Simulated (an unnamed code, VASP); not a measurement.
# TiSeS in two plane-wave programs, part 2 of 2

Aim: how closely do two programs agree when they are given the same cell, functional and k mesh? Of the first pair: The structure shown is the start of the unnamed-code relaxation below; VASP solves that cell, so the two are compared at the walk's first step.

VASP 6.6.1 and the unnamed code.

So far: Set-up; the unnamed code: relaxation, revPBE; VASP: single point, revPBE, start cell, pair 1.

### 3. VASP: single point, revPBE, start cell, pair 1 (continued)

Level of this step: revPBE, no spin polarisation; plane waves and PAW (Se, Ti_sv, S) (VASP).

Numbers of over 12 decimals in the logs are rounded to 6 here.

From OUTCAR (step 3):

```text
ion  position               nearest neighbor table
   1  0.000  0.000  0.368-   2 2.83   2 2.83   2 2.83
   2  0.333  0.667  0.313-   3 2.74   3 2.74   3 2.74   1 2.83   1 2.83   1 2.83
   3  0.667  0.333  0.262-   2 2.74   2 2.74   2 2.74

  LATTYP: Found a hexagonal cell.
 ALAT       =     3.9554440000
 C/A-ratio  =     7.6314155882

 Subroutine GETGRP returns: Found  6 space group operations
 (whereof  6 operations were pure point group operations)

The static configuration has the point symmetry C_3v.

 Found      8 irreducible k-points:

   k-points           NKPTS =      8   k-points in BZ     NKDIM =      8   number of bands    NBANDS=     18

   dimension x,y,z NGX =    28 NGY =   28 NGZ =  200
   dimension x,y,z NGXF=    56 NGYF=   56 NGZF=  400

   ENCUT  =  400.0 eV  29.40 Ry    5.42 a.u.   6.45  6.45 49.23*2*pi/ulx,y,z

   NELECT =      24.0000    total number of electrons

 k-points in reciprocal lattice and weights: Automatic mesh
   0.00000000  0.00000000  0.00000000       0.020
   0.14285714  0.00000000  0.00000000       0.122
   0.28571429  0.00000000  0.00000000       0.122
   0.42857143  0.00000000  0.00000000       0.122
   0.14285714  0.14285714  0.00000000       0.122
   0.28571429  0.14285714  0.00000000       0.245
   0.42857143  0.14285714  0.00000000       0.122
   0.28571429  0.28571429  0.00000000       0.122

 dipolmoment           0.000000      0.000000     -0.030550 electrons x Angstroem

 average (electrostatic) potential at core
       1 -61.9429       2 -87.0190       3 -95.1377

 E-fermi :  -4.2841

 k-point     1 :       0.0000    0.0000    0.0000
  band No.  band energies     occupation
    ...
      8      -6.2075      2.00000
      9      -6.2075      2.00000
     10      -5.0399      2.00000
     11      -4.3957      1.80610
     12      -4.3957      1.80610
     13      -3.9954      0.00619
     14      -3.9954      0.00619
     15      -3.6269      0.00000
     16      -2.0782      0.00000
     17      -2.0782      0.00000
    ...

 k-point     2 :       0.1429    0.0000    0.0000
  band No.  band energies     occupation
    ...
      8      -6.4913      2.00000
      9      -6.1743      2.00000
     10      -5.3291      2.00000
     11      -4.8767      1.99999
     12      -4.8066      1.99994
     13      -3.9264      0.00156
     14      -3.6576      0.00001
     15      -3.4040      0.00000
     16      -2.4662      0.00000
     17      -2.1667      0.00000
    ...

 k-point     3 :       0.2857    0.0000    0.0000
  band No.  band energies     occupation
    ...
      8      -6.8725      2.00000
      9      -6.2802      2.00000
     10      -6.1308      2.00000
     11      -5.2038      2.00000
     12      -5.0896      2.00000
     13      -4.0153      0.00921
     14      -3.4907      0.00000
     15      -3.3155      0.00000
     16      -2.5087      0.00000
     17      -2.2181      0.00000
    ...

  Total       -7.7758659     -7.7758660     -6.1316029      0.0000000      0.0000000      0.0000000
  in kB      -30.4605602    -30.4605604    -24.0194549      0.0000000      0.0000000      0.0000000
  external PRESSURE =     -28.3135251 kB  Pullay stress =       0.0000000 kB

  energy-cutoff  :      400.00
  volume of cell :      409.00
      direct lattice vectors                 reciprocal lattice vectors
     3.955444000  0.000000000  0.000000000     0.252816119  0.145963454  0.000000000
    -1.977722000  3.425515000  0.000000000     0.000000000  0.291926907  0.000000000
     0.000000000  0.000000000 30.185637000     0.000000000  0.000000000  0.033128338

 POSITION                                       TOTAL-FORCE (eV/Angst)
 -----------------------------------------------------------------------------------
      0.00000      0.00000     11.11402         0.000000      0.000000     -1.646791
      0.00000      2.28368      9.44083        -0.000000      0.000000     -0.532087
      1.97772      1.14184      7.92120         0.000000     -0.000000      2.178878
 -----------------------------------------------------------------------------------
    total drift:                               -0.000000     -0.000445      0.000474

  FREE ENERGIE OF THE ION-ELECTRON SYSTEM (eV)
  ---------------------------------------------------
  free  energy   TOTEN  =       -16.9242617257 eV

  energy  without entropy=      -16.9209184936  energy(sigma->0) =      -16.92259011

 vacuum level on the upper side and lower side of the slab         1.476         1.884

 total charge
# of ion       s       p       d       tot
------------------------------------------
    1        1.472   2.253   0.014   3.739
    2        2.139   6.069   1.598   9.807
    3        1.358   2.264   0.000   3.622
--------------------------------------------------
tot          4.969  10.586   1.612  17.167

[... 3 further parts left out ...]
```

### 4. Side by side

Known differences besides the potentials themselves: the unnamed code cuts the interaction across the vacuum, VASP repeats the sheet with a dipole correction (LDIPOL); the data sets hold 34 valence electrons in the unnamed code (on its default PAW (the set named soft_2) files) and 24 in VASP; the cutoff is 420 eV in the unnamed code and 400 eV in VASP; the unnamed code makes its cores anew for this functional, VASP keeps those of its PBE data sets. Total energies have different zeros and are not compared.

Forces (eV/Å; atoms numbered as in POSCAR):

```csv
atom,"unnamed code x, y, z","VASP x, y, z"
Se1,"0.000, 0.000, -1.656","0.000, 0.000, -1.647"
Ti2,"0.000, 0.000, -0.529","0.000, 0.000, -0.532"
S3,"0.000, 0.000, 2.185","0.000, 0.000, 2.179"
```

The forces differ by 3.8 meV/Å r.m.s., which is 0.4 % of the r.m.s. force of 0.928 eV/Å (both taken over all components). Where the cell holds vacuum, a pressure given here is an average over it and none of the material.

### 5. The unnamed code: relaxation, revPBE

This run makes the geometry at which the two programs are then compared.

The structure compared here is the end of the unnamed-code relaxation.

This is the run of step 2 again, met here at its other cell.

### 6. VASP: single point, revPBE, relaxed cell, pair 2

The same cell, functional, mesh and smearing now go to VASP, with its own data sets.

The input, INCAR:

```
SYSTEM = TiSeS
PREC = Accurate
ENCUT = 400
EDIFF = 1E-06
NELM = 120
ISMEAR = -1
SIGMA = 0.05
LREAL = .FALSE.
ALGO = Normal
GGA = RE
NBANDS = 18
LASPH = .TRUE.
LORBIT = 11
LWAVE = .FALSE.
LCHARG = .FALSE.
ISIF = 2
LDIPOL = .TRUE.
IDIPOL = 3
DIPOL = 0.5 0.5 0.314
LVHAR = .TRUE.
GGA_COMPAT = .FALSE.
NELMDL = -8
```

The input, POSCAR:

```
TiSeS
1.0
    3.4996562989      0.0000000051      0.0000000000
   -1.7498281539      3.0307912568      0.0000000000
    0.0000000000      0.0000000000     30.1856374017
Se Ti S
1 1 1
Direct
    0.0000000000      0.0000000000      0.3653649052
    0.3333333333      0.6666666667      0.3112491887
    0.6666666667      0.3333333333      0.2667502861
```

The input, KPOINTS:

```
Automatic mesh
0
Gamma
7 7 1
0 0 0
```

PAW data sets: Se, Ti_sv and S (PBE family, release 64).

Command:

```sh
$ mpirun -np 1 vasp_std
```

The program printed:

```text
[banner, memory and clock lines left out]
running    1 mpi-ranks, on    1 nodes
[...]
[... a notice as in an earlier step ...]

 LDA part: xc-table for (Slater+PW92), standard interpolation
 POSCAR, INCAR and KPOINTS ok, starting setup
[...]
entering main loop
       N       E                     dE             d eps       ncg     rms          rms(c)
DAV:   1     0.161372253687E+03    0.16137E+03   -0.94717E+03   352   0.816E+02
DAV:   2     0.304603019861E+01   -0.15833E+03   -0.15408E+03   382   0.226E+02
DAV:   3    -0.208486522216E+02   -0.23895E+02   -0.23829E+02   516   0.817E+01
DAV:   4    -0.217778455384E+02   -0.92919E+00   -0.92777E+00   386   0.156E+01
[...]
DAV:  27    -0.182550381654E+02   -0.39052E-05   -0.12757E-07   240   0.157E-03    0.251E-04
DAV:  28    -0.182550399688E+02   -0.18034E-05   -0.49797E-08   228   0.124E-03    0.537E-04
DAV:  29    -0.182550409226E+02   -0.95382E-06   -0.17733E-08   200   0.624E-04
   1 F= -.18255041E+02 E0= -.18250718E+02  d E =-.864549E-02
```

Parts of OUTCAR (step 6):

```text
  Total       -0.0683291     -0.0683291     -0.0420733      0.0000000      0.0000000     -0.0000000
  in kB       -0.3419279     -0.3419279     -0.2105402      0.0000000      0.0000000     -0.0000000
  external PRESSURE =      -0.2981320 kB  Pullay stress =       0.0000000 kB

 POSITION                                       TOTAL-FORCE (eV/Angst)
 -----------------------------------------------------------------------------------
      0.00000      0.00000     11.02877        -0.000000     -0.000000      0.019155
     -0.00000      2.02053      9.39526         0.000000      0.000000     -0.002316
      1.74983      1.01026      8.05203         0.000000     -0.000000     -0.016839
 -----------------------------------------------------------------------------------
    total drift:                                0.000000      0.000000      0.000533

  FREE ENERGIE OF THE ION-ELECTRON SYSTEM (eV)
  ---------------------------------------------------
  free  energy   TOTEN  =       -18.2550409226 eV

  energy  without entropy=      -18.2463954300  energy(sigma->0) =      -18.25071818

[... 1 part as in an earlier step ...]

[... 2 further parts left out ...]
[key lines of the parts left out:]
E-fermi :  -3.3218
```

### 7. Differences

What differs besides the data sets and the points named for the pairs above, as far as they apply: the data sets hold 34 valence electrons in the unnamed code (on its default PAW (the set named soft_2) files) and 24 in VASP. Total energies have different zeros and are not compared.

The largest component of a force difference here is 17 meV/Å. Where the cell holds vacuum, a pressure given here is an average over it and none of the material.

### 8. What came out

| Property | Result |
| --- | --- |
| r.m.s. force difference (single point, revPBE, start cell, pair 1) | 0.41 % of the r.m.s. force |
| r.m.s. force difference (single point, revPBE, relaxed cell, pair 2) | 8.0 meV/Å |

**Reading.** The r.m.s. force difference is 8.0 meV/Å (single point, revPBE, relaxed cell, pair 2), within the 12 meV/Å picked in this series as the mark of a large difference. The data sets hold unlike numbers of valence electrons (34 in the unnamed code and 24 in VASP), so part of the differences may come from the potentials. How closely two codes agree says nothing of how well the functional describes the real material.

[Lines on the potential files, build, host, timing and source positions are cut from VASP's logs without a mark.]

[Logs are printed without paths, hosts, clocks, repeated set-up lines and the standing remarks that a program may print on its own settings, such as how far it seeks lower states.]

[Hosts, paths, dates, database ids (printed as entryN), source tags and the programs' standing remarks are cut or masked in the printed files.]

[VASP runs that did not converge can be left out without a line of their own.]
